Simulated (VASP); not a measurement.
# Cu3Pd (Pm-3m) in VASP: notebook

The runs below take Cu3Pd through single point, with PBEsol.

Program: VASP 6.6.1. These are calculated values, not measurements. Logs are shortened: lines on timing, memory, paths and dates and some standing lists are left out, and cuts for length are marked.

## (1) The cell of the first run

The structure is cubic, space group Pm-3m (No. 221). The conventional cell has a = 3.800 Å, b = 3.800 Å, c = 3.800 Å, α = 90.00°, β = 90.00°, γ = 90.00°. Cu (site symmetry 4/mmm) has 8 Cu at 2.69 Å and 4 Pd at 2.69 Å within 3.5 Å. Within 3.5 Å of Pd (site symmetry m-3m) lie 12 Cu at 2.69 Å.

## (2) Single point, PBEsol (equal strain along all axes, cell held: +4.0 %)

INCAR

```
SYSTEM = Cu3Pd
PREC = Accurate ; ENCUT = 520
EDIFF = 1E-7 ; ISMEAR = 0
SIGMA = 0.1 ; LREAL = .False.
LASPH = .True. ; NELM = 80
ALGO = Fast ; ISIF = 2
LWAVE = .False. ; LCHARG = .False.
GGA = PS ; NBANDS = 30
```

KPOINTS

```
regular mesh
0
Gamma
  14 14 14
  0 0 0
```

POSCAR

```
Cu3Pd
1.0
    3.7999548270      0.0000000000      0.0000000000
    0.0000000000      3.7999548270      0.0000000000
    0.0000000000      0.0000000000      3.7999548270
Cu Pd
3 1
Direct
    0.0000000000      0.5000000000      0.5000000000
    0.5000000000      0.0000000000      0.5000000000
    0.5000000000      0.5000000000      0.0000000000
    0.0000000000      0.0000000000      0.0000000000
```

Potentials or basis: VASP PAW PBE potentials, release 64 (Cu, Pd).

On the command line:

```console
$ cat potpaw_PBE.64/Cu/POTCAR potpaw_PBE.64/Pd/POTCAR > POTCAR
$ mpirun -np 1 vasp_std > vasp.out
```

OUTCAR:

```text
SYSTEM = Cu3Pd
   PREC = Accurate
   ENCUT = 520
   EDIFF = 1E-7
   ISMEAR = 0
   LREAL = .False.
   LASPH = .True.
   NELM = 80
   ISIF = 2
   GGA = PS

 ion  position               nearest neighbor table
   1  0.000  0.500  0.500-   2 2.69   3 2.69   4 2.69   3 2.69   4 2.69   2 2.69   4 2.69   4 2.69
                             2 2.69   3 2.69   3 2.69   2 2.69
   2  0.500  0.000  0.500-   1 2.69   3 2.69   4 2.69   3 2.69   4 2.69   1 2.69   3 2.69   3 2.69
                             1 2.69   4 2.69   4 2.69   1 2.69
   3  0.500  0.500  0.000-   1 2.69   2 2.69   4 2.69   1 2.69   2 2.69   2 2.69   4 2.69   2 2.69
                             1 2.69   4 2.69   1 2.69   4 2.69
   4  0.000  0.000  0.000-   1 2.69   2 2.69   3 2.69   1 2.69   2 2.69   1 2.69   3 2.69   1 2.69
                             2 2.69   3 2.69   2 2.69   3 2.69

  LATTYP: Found a simple cubic cell.
 ALAT       =     3.7999548270

  Lattice vectors:

 A1 = (   3.7999548270,   0.0000000000,   0.0000000000)
 A2 = (   0.0000000000,   3.7999548270,   0.0000000000)
 A3 = (   0.0000000000,   0.0000000000,   3.7999548270)

Analysis of symmetry for initial positions (statically):
=====================================================================
 Subroutine PRICEL returns:
 Original cell was already a primitive cell.

 Routine SETGRP: Setting up the symmetry group for a
 simple cubic supercell.

 Subroutine GETGRP returns: Found 48 space group operations
 (whereof 48 operations were pure point group operations)
 out of a pool of 48 trial point group operations.

The static configuration has the point symmetry O_h .

Analysis of symmetry for dynamics (positions and initial velocities):
=====================================================================
 Subroutine PRICEL returns:
 Original cell was already a primitive cell.

 Routine SETGRP: Setting up the symmetry group for a
 simple cubic supercell.

 Subroutine GETGRP returns: Found 48 space group operations
 (whereof 48 operations were pure point group operations)
 out of a pool of 48 trial point group operations.

The dynamic configuration has the point symmetry O_h .

 Subroutine INISYM returns: Found 48 space group operations
 (whereof 48 operations are pure point group operations),
 and found     1 'primitive' translations

----------------------------------------------------------------------------------------

                                     Primitive cell

  volume of cell :      54.8700

  direct lattice vectors                    reciprocal lattice vectors
     3.799954827  0.000000000  0.000000000     0.263161023  0.000000000  0.000000000
     0.000000000  3.799954827  0.000000000     0.000000000  0.263161023  0.000000000
     0.000000000  0.000000000  3.799954827     0.000000000  0.000000000  0.263161023

  length of vectors
     3.799954827  3.799954827  3.799954827     0.263161023  0.263161023  0.263161023

  position of ions in fractional coordinates (direct lattice)
     0.000000000  0.500000000  0.500000000
     0.500000000  0.000000000  0.500000000
     0.500000000  0.500000000  0.000000000
     0.000000000  0.000000000  0.000000000

  ion indices of the primitive-cell ions
   primitive index   ion index
                 1           1
                 2           2
                 3           3
                 4           4

----------------------------------------------------------------------------------------

 KPOINTS: regular mesh

Automatic generation of k-mesh.
 Grid dimensions read from file:
 generate k-points for:   14   14   14

 Generating k-lattice:

  Cartesian coordinates                     Fractional coordinates (reciprocal lattice)
     0.018797216  0.000000000  0.000000000     0.071428571  0.000000000  0.000000000
     0.000000000  0.018797216  0.000000000     0.000000000  0.071428571  0.000000000
     0.000000000  0.000000000  0.018797216     0.000000000  0.000000000  0.071428571

  Length of vectors
     0.018797216  0.018797216  0.018797216

  Shift w.r.t. Gamma in fractional coordinates (k-lattice)
     0.000000000  0.000000000  0.000000000

 Subroutine IBZKPT returns following result:
 ===========================================

 Found    120 irreducible k-points:

 Following reciprocal coordinates:
            Coordinates               Weight
  0.000000  0.000000  0.000000      1.000000
  0.071429  0.000000  0.000000      6.000000
  0.142857  0.000000  0.000000      6.000000
  0.214286  0.000000  0.000000      6.000000
  0.285714  0.000000  0.000000      6.000000
  0.357143  0.000000  0.000000      6.000000
[... 16 lines left out ...]
  0.285714  0.214286  0.000000     24.000000
  0.357143  0.214286  0.000000     24.000000
 [... further k-points ...]
   k-points           NKPTS =    120   k-points in BZ     NKDIM =    120   number of bands    NBANDS=     30
   number of dos      NEDOS =    301   number of ions     NIONS =      4
   total plane-waves  NPLWV =  21952
   dimension x,y,z NGX =    28 NGY =   28 NGZ =   28
   dimension x,y,z NGXF=    56 NGYF=   56 NGZF=   56
   ions per type =               3   1
   NGX,Y,Z   is equivalent  to a cutoff of  12.25, 12.25, 12.25 a.u.
   NGXF,Y,Z  is equivalent  to a cutoff of  24.50, 24.50, 24.50 a.u.
 SYSTEM =  Cu3Pd
   PREC   = accura    normal or accurate (medium, high low for compatibility)
   ISTART =      0    job   : 0-new  1-cont  2-samecut
   ICHARG =      2    charge: 1-file 2-atom 10-const
   ISPIN  =      1    spin polarized calculation?
   LNONCOLLINEAR =      F non collinear calculations
   LSORBIT =      F    spin-orbit coupling
   LASPH  =      T    aspherical Exc in radial PAW
   ENCUT  =  520.0 eV  38.22 Ry    6.18 a.u.   7.07  7.07  7.07*2*pi/ulx,y,z
   NELM   =     80;   NELMIN=  2; NELMDL= -5     # of ELM steps
   EDIFF  = 0.1E-06   stopping-criterion for ELM
   LREAL  =      F    real-space projection
   EDIFFG = 0.1E-05   stopping-criterion for IOM
   NSW    =      0    number of steps for IOM
   IBRION =     -1    ionic relax: 0-MD 1-quasi-New 2-CG
   NFREE  =      0    steps in history (QN), initial steepest desc. (CG)
   ISIF   =      2    stress and relaxation
   ISYM   =      2    0-nonsym 1-usesym 2-fastsym
   POTIM  = 0.5000    time-step for ionic-motion
   TEBEG  =    0.0;   TEEND  =   0.0 temperature during run
   PSTRESS=    0.0 pullay stress
   NELECT =      43.0000    total number of electrons
   NUPDOWN=      -1.0000    fix difference up-down
   EMIN   =  10.00;   EMAX   =-10.00  energy-range for DOS
   EFERMI =   0.00;   METHOD = LEGACY
   ISMEAR =     0;   SIGMA  =   0.10  broadening in eV -4-tet -1-fermi 0-gaus
   EFERMI_NEDOS =   21; number of points for ismear=-14 and -15
   IALGO  =     68    algorithm
   IMIX   =      4    mixing-type and parameters
     AMIX     =   0.40;   BMIX     =  1.00
     AMIX_MAG =   1.60;   BMIX_MAG =  1.00
  volume/ion in A,a.u.               =      13.72        92.57
  Fermi-wavevector in a.u.,A,eV,Ry     =   1.509336  2.852231 30.995359  2.278095
  Thomas-Fermi vector in A             =   2.619672
   LORBIT       =      0    0 simple, 1 ext, 2 COOP (PROOUT), +10 PAW based schemes
   GGA     = PS    functional components
   LHFCALC =     F    Hartree Fock is set to
   AEXX    =    0.0000 exact exchange contribution
   IVDW    =     0    specifies the selected vdW correction
   LEPSILON=     F    determine dielectric tensor
   LRPA    =     F    only Hartree local field effects (RPA)
 non-spin polarized calculation
 RMM-DIIS sequential band-by-band and
 Gauss-broadening in eV      SIGMA  =   0.10
  energy-cutoff  :      520.00
  volume of cell :       54.87
 maximum number of plane-waves:      1492
   NGX = 15   NGY = 15   NGZ = 15

 number of electron      42.9999920 magnetization

 Free energy of the ion-electron system (eV)
  ---------------------------------------------------
  ext. energy  EPLUGINS =         0.00000000
  ---------------------------------------------------
  free energy    TOTEN  =       -18.97424760 eV

  energy without entropy =      -18.96645816  energy(sigma->0) =      -18.97035288

 E-fermi :   6.7378     XC(G=0): -12.5087

 val. band max:        6.7256112100   @ k =   0.2857   0.1429   0.0000
 cond. band min:       6.7504158692   @ k =   0.5000   0.5000   0.0000
 fundamental gap:      0.0248046592
 Fermi energy:         6.7377827999

 k-point     1 :       0.0000    0.0000    0.0000
  band No.  band energies     occupation
      1      -1.2303      2.00000
      2       2.2186      2.00000
      3       2.2186      2.00000
      4       2.8646      2.00000
      5       2.8646      2.00000
      6       2.8646      2.00000
[... 22 lines left out ...]
     29      18.3655      0.00000
     30      18.3655      0.00000

 k-point     2 :       0.0714    0.0000    0.0000
  band No.  band energies     occupation
      1      -1.1723      2.00000
      2       2.2404      2.00000
      3       2.2456      2.00000
      4       2.8804      2.00000
      5       2.8831      2.00000
      6       2.8831      2.00000
[... 22 lines left out ...]
     29      18.3034      0.00000
     30      18.3034      0.00000

 k-point     3 :       0.1429    0.0000    0.0000
  band No.  band energies     occupation
      1      -0.9993      2.00000
      2       2.2958      2.00000
      3       2.3239      2.00000
      4       2.9271      2.00000
      5       2.9386      2.00000
      6       2.9386      2.00000
[... 22 lines left out ...]
     29      17.9697      0.00000
     30      17.9698      0.00000

 k-point     4 :       0.2143    0.0000    0.0000
  band No.  band energies     occupation
      1      -0.7154      2.00000
      2       2.3510      2.00000
      3       2.4447      2.00000
      4       3.0017      2.00000
      5       3.0311      2.00000
      6       3.0311      2.00000
[... 616 lines left out ...]
     29      17.8779      0.00000
     30      17.9544      0.00000

 k-point    23 :       0.2857    0.2143    0.0000
  band No.  band energies     occupation
      1       0.1453      2.00000
      2       2.6086      2.00000
      3       2.7597      2.00000
      4       3.1853      2.00000
      5       3.2368      2.00000
      6       3.3138      2.00000
[... 22 lines left out ...]
     29      17.9254      0.00000
     30      18.5097      0.00000

 k-point    24 :       0.3571    0.2143    0.0000
  band No.  band energies     occupation
      1       0.5967      2.00000
      2       2.4725      2.00000
      3       2.9242      2.00000
      4       3.2882      2.00000
      5       3.3284      2.00000
      6       3.4437      2.00000
[... 22 lines left out ...]
     29      18.2105      0.00000
     30      19.0721      0.00000

 [... further k-points ...]
[... 5 lines left out ...]
  --------------------------------------------------------------------------------------
  -------------------------------------------------------------------------------------
  Total       -5.1247940     -5.1247940     -5.1247940     -0.0000000     -0.0000000      0.0000000
  in kB     -149.6413764   -149.6413764   -149.6413764     -0.0000000     -0.0000000      0.0000000
  external PRESSURE =    -149.6413764 kB  Pullay stress =       0.0000000 kB

 VOLUME and BASIS-vectors are now :
 -----------------------------------------------------------------------------
  energy-cutoff  :      520.00
  volume of cell :       54.87
      direct lattice vectors                 reciprocal lattice vectors
     3.799954827  0.000000000  0.000000000     0.263161023  0.000000000  0.000000000
     0.000000000  3.799954827  0.000000000     0.000000000  0.263161023  0.000000000
     0.000000000  0.000000000  3.799954827     0.000000000  0.000000000  0.263161023

 POSITION                                       TOTAL-FORCE (eV/Angst)
 -----------------------------------------------------------------------------------
      0.00000      1.89998      1.89998         0.000000      0.000000      0.000000
      1.89998      0.00000      1.89998         0.000000      0.000000      0.000000
      1.89998      1.89998      0.00000         0.000000      0.000000      0.000000
      0.00000      0.00000      0.00000         0.000000      0.000000      0.000000
 -----------------------------------------------------------------------------------
    total drift:                                0.000000      0.000000      0.000000

  FREE ENERGIE OF THE ION-ELECTRON SYSTEM (eV)
  ---------------------------------------------------
  free  energy   TOTEN  =       -18.9742475960 eV

  energy  without entropy=      -18.9664581580  energy(sigma->0) =      -18.97035288
```

Wall time 6.1 min (1 thread of Intel Xeon 8259CL, shared host); peak memory 0.29 GiB.

Results:

```yaml
Free_energy: -18.9742 eV
Pressure: -15.0 GPa
Band_gap_on_the_k_mesh: zero (an odd number of electrons rules out a gap without spin polarisation)
```

Caveat: the cell differs from its parent crystal (equal strain along all axes, cell held: +4.0 %); the cell stands under tension; the PAW data sets were made with another functional, which shifts forces and pressure a little.

## (3) Single point, PBEsol (equal strain along all axes, cell held: +6.0 %)

INCAR

```
ALGO     = Fast           # electronic algorithm
EDIFF    = 1E-6           # SCF threshold, eV
ENCUT    = 520            # plane-wave cutoff, eV
GGA      = PS             # functional
ISIF     = 2              # what is computed and relaxed
ISMEAR   = 0              # smearing method
LASPH    = T              # aspherical terms in the spheres
LCHARG   = T              # write CHGCAR
LELF     = T              # ELF
LREAL    = F              # projectors in reciprocal space
LVHAR    = T            
LWAVE    = F              # write WAVECAR
NBANDS   = 30             # bands
NELM     = 80             # most SCF steps
PREC     = Accurate       # precision mode
SIGMA    = 0.1            # smearing width, eV
```

KPOINTS

```
k-points
0
Gamma
  14 14 14
```

POSCAR

```
Cu3Pd
1.0
    3.8730308814      0.0000000000      0.0000000000
    0.0000000000      3.8730308814      0.0000000000
    0.0000000000      0.0000000000      3.8730308814
Cu Pd
3 1
Direct
    0.0000000000      0.5000000000      0.5000000000
    0.5000000000      0.0000000000      0.5000000000
    0.5000000000      0.5000000000      0.0000000000
    0.0000000000      0.0000000000      0.0000000000
```

Potentials or basis: VASP PAW PBE potentials, release 64 (Cu, Pd).

On the command line:

```console
$ cat potpaw_PBE.64/Cu/POTCAR potpaw_PBE.64/Pd/POTCAR > POTCAR
$ mpirun -np 1 vasp_std > vasp.out
```

It took 7.6 min on 1 thread of Intel Xeon 8259CL, shared host; peak memory 0.3 GiB.

Results (log left out):

- Free energy: -18.6275 eV
- Pressure: -19.6 GPa
- Band gap on the k mesh: zero (an odd number of electrons rules out a gap without spin polarisation)

Levels at points of the mesh, in eV from the Fermi level:
```tsv
k point	band 18	band 19	band 20	band 21	band 22	band 23	band 24	band 25
(0.00, 0.00, 0.00)	-0.75	-0.41	-0.41	-0.41	2.17	2.17	2.17	7.13
(0.50, 0.00, 0.00)	-1.38	-1.26	-1.05	-1.03	-0.43	6.43	6.43	6.56
(0.50, 0.50, 0.00)	-1.58	-1.35	-1.35	0.00	0.00	0.91	1.03	8.59
(0.50, 0.50, 0.50)	-0.81	-0.68	-0.68	-0.34	0.19	0.19	0.19	4.09
```

Caveat: the cell differs from its parent crystal (equal strain along all axes, cell held: +6.0 %); the cell stands under tension; the PAW data sets were made with another functional, which shifts forces and pressure a little.

The gap in the log of VASP goes by the Fermi energy; the results here count the filled bands.